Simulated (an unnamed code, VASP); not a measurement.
**MnAu2 in two plane-wave programs**

One calculation is typed for both programs; each brings its own data sets and cutoff. How far apart do they land? The cell comes out of the VASP series on this material, whose earlier steps may have relaxed, scaled or displaced it; both programs get it as it stands.

Main program and level: unnamed code; plane waves, with VASP 6.6.1 beside it; relaxation of cell and atoms at PBEsol with D3(BJ) and relaxation of cell and atoms at r2SCAN.

### Step 1. Starting point

It takes space group I4/mmm (No. 139, tetragonal). Conventional cell: a = 3.298 Å, b = 3.298 Å, c = 8.530 Å, α = 90.00°, β = 90.00°, γ = 90.00°. Nearest to Au lie 5 Mn at 2.71 to 2.89 Å and 5 Au at 2.75 to 2.78 Å. Nearest to Mn lie 10 Au at 2.71 to 2.89 Å. Farther neighbours are not listed.

### Step 2. The unnamed code: relaxation of cell and atoms, PBEsol with D3(BJ)

The unnamed code runs on its default PAW (the set named soft_2) files.

The relaxed volume is the usual yardstick between codes: its relative difference is about their pressure difference at one cell divided by the bulk modulus.

Contents of input.yaml:

```yaml
crystal:
  lattice:
    - [-1.6491693635, 1.6491693635, 4.2652177806]
    - [1.6491693635, -1.6491693635, 4.2652177806]
    - [1.6491693635, 1.6491693635, -4.2652177806]
  atoms:
    - { symbol: Au, position: [0.3390603847, 0.3390603847, 0.0] }
    - { symbol: Au, position: [0.6609396153, 0.6609396153, 0.0] }
    - { symbol: Mn, position: [0.0, 0.0, 0.0], spin: 4.0 }
hamiltonian:
  xc: pbesol
  pseudopotentials: { kind: paw }
  dispersion: d3bj
magnetization:
  spin_polarized: true
kpoints:
  mp_grid: { grid: [14, 14, 14] }
scf:
  occupations: { method: methfessel_paxton, width: 0.15 }
relax:
  f_tol: 0.01
  max_steps: 60
  cell: { stress_tol: 0.05 }
output:
  forces: true
  stress: true
```

Launch:

```bash
$ dft run input.yaml --threads 4 --pin off --max-ram 9216MiB --backend cpu --events-out ev --progress --plain --runs-dir out
```

Numbers of over 12 decimals in the logs are rounded to 6 here.

What it wrote:

```text
basis.fft_grid_basis auto: the FFT boxes are laid along the combinations [[1, 0, 1], [0, 1, 1], [0, 0, 1]] of the cell's own vectors, 3.298, 3.298 and 4.861 Å long. The dense box has 24×24×36 points. Along the cell's own vectors, as sized, it would have 36×36×36, 2.25 times as many. Of the 16 symmetry operations that the crystal satisfies within crystal.symmetry.tolerance (time reversal apart; of a slab, those that k [...]
Engine: dft, aarch64-unknown-linux-gnu
Pseudopotentials: kind: paw
Pseudopotential: Au, paw, valence charge 19, recommended cutoff 420 eV (normal), Au.paw
Pseudopotential: Mn, paw, valence charge 15, recommended cutoff 420 eV (normal), Mn.paw
Functional definition: PBEsol
  exchange = pbesol_x
  correlation = pbesol_c
Crystal: 3 atoms, lattice volume = 46.401 Å³
Basis set: ecut = 420 eV, 923 PW (Γ), FFT grids on a1+a3, a2+a3, a3, exchange–correlation on 48×48×72 points (8 copies of the dense FFT grid, shifted against one another)
Bands: 35, of which v1, the nominal top of the filled ones, is band 27 counted from 1 (26 counted from 0)
Symmetry: 16 space group operations
Space group: I4/mmm (ITA 139), of the structure as read, at distance tolerance 3.6e-5 Å
Magnetic group: BNS 139.531 (UNI 1191), of the structure as read, at distance tolerance 3.6e-5 Å
k-points: 244 of 2744
Non-local potential: Au, projectors of the file, l = 0: 3, l = 1: 2, l = 2: 2, l = 3: 1
Non-local potential: Mn, projectors of the file, l = 0: 3, l = 1: 2, l = 2: 3, l = 3: 1
PAW form: soft (Blöchl's): semilocal exchange-correlation on the pseudo side does not see the compensation charge
PAW frozen core: Au, regenerated for the run's functional, and the local potential with it (the file was generated under x = pbe(κ = 0.804, μ = 0.219515), c = pbe(β = 0.066725))
PAW frozen core: Mn, regenerated for the run's functional, and the local potential with it (the file was generated under x = pbe(κ = 0.804, μ = 0.219515), c = pbe(β = 0.066725))
PAW one-centre angular grid: Au, 590 points (default); XC on 64 Gauss nodes
PAW one-centre angular grid: Mn, 590 points (default); XC on 64 Gauss nodes
Initial density: superposition of atomic densities (chi_scale 0.1, normalization cell, long waves kept (reshape's long-wave potential 0.00 eV rms))
Starting moments: Σ|m| = 4 μB on 1 of 3 sites
Initial wavefunctions: pseudopotential atomic-orbital guess
Functional: x = pbesol(κ = 0.804, μ = 0.123457), c = pbesol(β = 0.046)
SCF iter   1: F=—  HF=-29888.498049 eV  |F-HF|=—  |Δ(HF+E_count)|=         —  Δρ=1.14e-1 (↑1.00e-1 ↓1.14e-1)  dr2=3.35e1  dr2_m=6.49e-2  M=3.694 μB ∫|m|=3.850 μB  β_m=0.30  ethr=3.10e-3  ⟨swp⟩=5.1  Hψ=57347  notcnv=0  defer=60
Mixer restart at iter 1: flushing history
preconditioner: auto → Kerker (q_TF=auto, 2.789 Å⁻¹)  [metal: Δε(μ)=0.001 eV  Ē_g=9.488 eV  σ=0.150 eV  W_gap=0.00  n_scr=14 (ndim 8)  ℏωp=29.4 eV  f_vac=0.000  D(μ)=1.59/eV (n_scr^D=10)]
spin=Collinear: Kerker preconditioning applied to the charge; magnetization (m = ρ↑ − ρ↓) channel mixes plain (no charge-response kernel on spin).
SCF iter   2: F=—  HF=-29886.419328 eV  |F-HF|=—  |Δ(HF+E_count)|=    2.08e0  Δρ=5.91e-2 (↑4.68e-2 ↓5.91e-2)  dr2=1.01e1  dr2_m=2.48e-2  M=3.769 μB ∫|m|=3.943 μB  β_m=0.43  ethr=3.10e-3  ⟨swp⟩=3.0  Hψ=34817  notcnv=0  defer=1285
SCF iter   3: F=—  HF=-29884.855702 eV  |F-HF|=—  |Δ(HF+E_count)|=    1.56e0  Δρ=1.60e-2 (↑1.53e-2 ↓1.60e-2)  dr2=1.11e0  dr2_m=2.04e-3  M=3.804 μB ∫|m|=4.011 μB  β_m=0.53  ethr=3.10e-3  ⟨swp⟩=2.8  Hψ=30987  notcnv=0  defer=1274
SCF iter   4: F=—  HF=-29884.599641 eV  |F-HF|=—  |Δ(HF+E_count)|=   2.56e-1  Δρ=9.86e-3 (↑9.72e-3 ↓9.86e-3)  dr2=1.35e-1  dr2_m=7.79e-4  M=3.828 μB ∫|m|=4.054 μB  β_m=0.68  ethr=2.10e-3  ⟨swp⟩=2.2  Hψ=23326  notcnv=0  defer=1276
SCF iter   5: F=—  HF=-29884.653797 eV  |F-HF|=—  |Δ(HF+E_count)|=         —  Δρ=9.19e-3 (↑2.11e-3 ↓9.19e-3)  dr2=4.30e-2  dr2_m=8.64e-3  M=3.890 μB ∫|m|=4.126 μB  β_m=0.68  ethr=2.56e-4  ⟨swp⟩=2.8  Hψ=34854  notcnv=0  defer=1295
Mixer restart at iter 5: flushing history
SCF iter   6: F=—  HF=-29884.667111 eV  |F-HF|=—  |Δ(HF+E_count)|=   1.33e-2  Δρ=3.72e-3 (↑3.72e-3 ↓3.70e-3)  dr2=2.66e-3  dr2_m=5.10e-3  M=3.905 μB ∫|m|=4.142 μB  β_m=0.84  ethr=8.11e-5  ⟨swp⟩=2.0  Hψ=26686  notcnv=0  defer=1295
SCF iter   7: F=—  HF=-29884.666364 eV  |F-HF|=—  |Δ(HF+E_count)|=   7.46e-4  Δρ=1.85e-3 (↑1.85e-3 ↓1.54e-3)  dr2=5.52e-3  dr2_m=2.15e-5  M=3.903 μB ∫|m|=4.140 μB  β_m=0.77  ethr=5.01e-6  ⟨swp⟩=2.0  Hψ=29616  notcnv=0  defer=1285
SCF iter   8: F=—  HF=-29884.665082 eV  |F-HF|=—  |Δ(HF+E_count)|=   1.28e-3  Δρ=7.99e-4 (↑7.99e-4 ↓5.39e-4)  dr2=4.43e-4  dr2_m=1.07e-5  M=3.908 μB ∫|m|=4.146 μB  β_m=0.88  ethr=5.01e-6  ⟨swp⟩=2.0  Hψ=30372  notcnv=0  defer=1285
SCF iter   9: F=—  HF=-29884.665266 eV  |F-HF|=—  |Δ(HF+E_count)|=   1.84e-4  Δρ=2.73e-4 (↑2.73e-4 ↓2.04e-4)  dr2=8.93e-5  dr2_m=8.97e-7  M=3.906 μB ∫|m|=4.144 μB  β_m=0.94  ethr=8.35e-7  ⟨swp⟩=1.8  Hψ=22547  notcnv=0  defer=1281
SCF iter  10: F=—  HF=-29884.659666 eV  |F-HF|=—  |Δ(HF+E_count)|=         —  Δρ=8.98e-5 (↑6.67e-5 ↓8.98e-5)  dr2=3.75e-6  dr2_m=1.90e-6  M=3.906 μB ∫|m|=4.145 μB  β_m=0.94  ethr=1.69e-7  ⟨swp⟩=1.9  Hψ=22500  notcnv=0  defer=1281
Mixer restart at iter 10: flushing history
iteration 10: the input's own smearing fills from here on; a Gaussian of 0.15 eV has filled iterations ahead of it
SCF iter  11: F=—  HF=-29884.659666 eV  |F-HF|=—  |Δ(HF+E_count)|=   1.89e-7  S|Δr|=    0.00e0  Δρ=4.58e-5 (↑4.58e-5 ↓1.88e-5)  dr2=1.68e-6  dr2_m=1.94e-7  M=3.906 μB ∫|m|=4.145 μB  β_m=0.97  ethr=7.08e-9  ⟨swp⟩=2.0  Hψ=22723  notcnv=0  defer=1281
SCF iter  12: F=—  HF=-29884.659666 eV  |F-HF|=—  |Δ(HF+E_count)|=   3.27e-7  S|Δr|=    0.00e0  Δρ=4.68e-5 (↑4.68e-5 ↓4.09e-5)  dr2=3.12e-6  dr2_m=1.55e-8  M=3.906 μB ∫|m|=4.145 μB  β_m=0.73  ethr=3.17e-9  ⟨swp⟩=2.0  Hψ=25104  notcnv=0  defer=1281
SCF iter  13: F=—  HF=-29884.659666 eV  |F-HF|=—  |Δ(HF+E_count)|=   5.48e-7  S|Δr|=    0.00e0  Δρ=9.81e-6 (↑9.81e-6 ↓4.86e-6)  dr2=1.17e-7  dr2_m=4.53e-9  M=3.906 μB ∫|m|=4.146 μB  β_m=0.73  ethr=3.17e-9  ⟨swp⟩=2.0  Hψ=23870  notcnv=0  defer=1281
SCF iter  14: F=-29884.659666 eV  HF=-29884.659666 eV  |F-HF|=9.71e-9  |Δ(HF+E_count)|=   1.75e-8  S|Δr|=    0.00e0  Δρ=2.17e-6 (↑1.93e-6 ↓2.17e-6)  dr2=1.31e-8  dr2_m=1.08e-10  M=3.906 μB ∫|m|=4.146 μB  ethr=1.89e-10  ⟨swp⟩=3.1  Hψ=44812  notcnv=0
SCF 1 converged in 14 iterations: F = -29884.659666 eV  dr2 = 1.31e-8
  greatest PAW one-centre occupation: 1.002 electrons in one spin orbital (limit 2), on the Mn atom at site 2 (counted from 0), in its partial waves of l = 1
relax step   1: F+E_penalty+E_count = -29884.65966592 eV  Δ(F+E_penalty+E_count) = +0.000e0 eV  max|allowed force component| = 9.557e-3 eV/Å  Δτ_max = 0.0000 Å  P = +0.231 GPa  Ω = 46.401 Å³  (14 SCF iters, dr2 threshold 1.00e-7 eV, accepted)
[...]
relax step   2: F+E_penalty+E_count = -29884.65961049 eV  Δ(F+E_penalty+E_count) = +5.543e-5 eV  max|allowed force component| = 1.506e-2 eV/Å  Δτ_max = 0.0013 Å  P = -0.236 GPa  Ω = 46.530 Å³  energy of the carried Pulay correction = -4.540e-5 eV  (6 SCF iters, dr2 threshold 1.38e-7 eV, rejected (line search))
[...]
relax step   3: F+E_penalty+E_count = -29884.65969677 eV  Δ(F+E_penalty+E_count) = -3.086e-5 eV  max|allowed force component| = 8.848e-4 eV/Å  Δτ_max = 0.0005 Å  P = +0.034 GPa  Ω = 46.455 Å³  energy of the carried Pulay correction = -1.900e-5 eV  (9 SCF iters, accepted)
[...]
relax step   4: F+E_penalty+E_count = -29884.65971600 eV  Δ(F+E_penalty+E_count) = -1.923e-5 eV  max|allowed force component| = 8.837e-4 eV/Å  Δτ_max = 0.0000 Å  P = +0.034 GPa  Ω = 46.455 Å³  stress off target by 4.74e-2 GPa  SCF on the basis re-selected at this cell (its energy is not comparable with the rows above)  (5 SCF iters)
basis re-selected at this cell: Δ(F+E_penalty+E_count) = -1.923e-5 eV, ΔP = -0.000 GPa vs the last step (what re-selecting the basis moved, of the pressure what is left beyond the Pulay correction that the steps carried, after the strain that the cell walked since its last selection, with what the two solves' SCF thresholds leave and, on support functions, any second-order correction that the steps lacked; it is no m [...]
SCF converged after 5 iterations
Stability not checked: this state was not tested for a lower state beside it, because cold or Methfessel-Paxton smearing, or corrected tetrahedra, fill the levels in a way that the test cannot read (fill_not_monotonic; see scf.lower_state_search)
Magnetization: 3.9081 μB (28.4541 up, 24.5459 down)
Absolute magnetization: 4.1513 μB (∫|ρ↑−ρ↓|, with the PAW one-centre terms)
Spin contamination: 0.1662 ħ² per cell (⟨S²⟩ above its minimum at these occupations)
Per-site moments (μB) at R_I (Å): [(0.067614, 1.116684), (0.067614, 1.116684), (3.723507, 1.116684)]
Free energy (F): -29884.659716 eV
Harris-Foulkes:  -29884.659716 eV  (|F-HF|=7.28e-12)
Internal energy: -29884.658870 eV  (E = F + TS)
E sigma→0 (E₀):  -29884.659505 eV
Entropy (-TS):   -0.000846 eV (-0.282 meV/atom)
Fermi energy:    20.107477 eV
--- Per-component energies (eV) ---
  E_band       = -616.799387
  E_kinetic    = 1513.283499
  E_local      = -5138.633577  (includes V_loc(G=0)·N_el)
  E_nonlocal   = 401.327405
  E_hartree    = 2165.791173
  E_xc         = -567.058416
  E_vxc        = -695.668632  (∫ρ·V_xc dr)
  E_paw        = -20404.230094  (= ΣΔE_a)
  E_vpaw       = -1028.693129  (= ΣTr[D̂ρ^β])
  E_aug_tail   = 0.002719  (compensation charges beyond the density's cutoff)
  E_ewald      = -7854.365986
  E_disp       = -1.564200  (pairwise vdW)
  E_core_change = 0.788608  (= ΣΔE_core)
  E_smearing   = -0.000846  (= −TS)
  E_closure    = 0.000000  (closes the sum)
  Σ components = -29884.659716   (vs F -29884.659716, Δ=0.00e0)
--- Forces (eV/Å), atoms counted from 1 ---
  atom   1  Au     0.00000000     0.00000000     0.00088366
  atom   2  Au     0.00000000    -0.00000000    -0.00088366
  atom   3  Mn     0.00000000     0.00000000     0.00000000
  max |Σ_I F_I| component: 1.73e-17 eV/Å
--- Stress (GPa, compression-positive) ---
        0.027277      -0.000000      -0.000000
       -0.000000       0.027277      -0.000000
       -0.000000      -0.000000       0.047393
  P = ⅓ Tr σ = 0.0340 GPa (0.340 kbar)
--- Relaxed structure (3 steps of the walk, 2 accepted, 1 SCFs on fresh bases) ---
  F+E_penalty+E_count = -29884.65971600 eV   max|allowed force component| = 8.837e-4 eV/Å   (the final SCF, on the basis selected at the relaxed cell)
  cell:  # Å, volume = 46.4551 Å³
    - [-1.649745, 1.649745, 4.267164]
    - [1.649745, -1.649745, 4.267164]
    - [1.649745, 1.649745, -4.267164]
  atoms:
    - { symbol: Au, position: [0.339120, 0.339120, 0] }
    - { symbol: Au, position: [0.660880, 0.660880, 0] }
    - { symbol: Mn, position: [0.0, 0, 0] }
```

Run time: 44 s. Hardware: 4 threads of Arm Neoverse V1, shared host; peak memory 0.83 GiB.

(Part 1 of 2 ends here.)

[Lines on the potential files, build, host, timing and source positions are cut from VASP's logs without a mark.]

[Logs are printed without paths, hosts, clocks, repeated set-up lines and the standing remarks that a program may print on its own settings, such as how far it seeks lower states.]

[Hosts, paths, dates, database ids (printed as entryN), source tags and the programs' standing remarks are cut or masked in the printed files.]
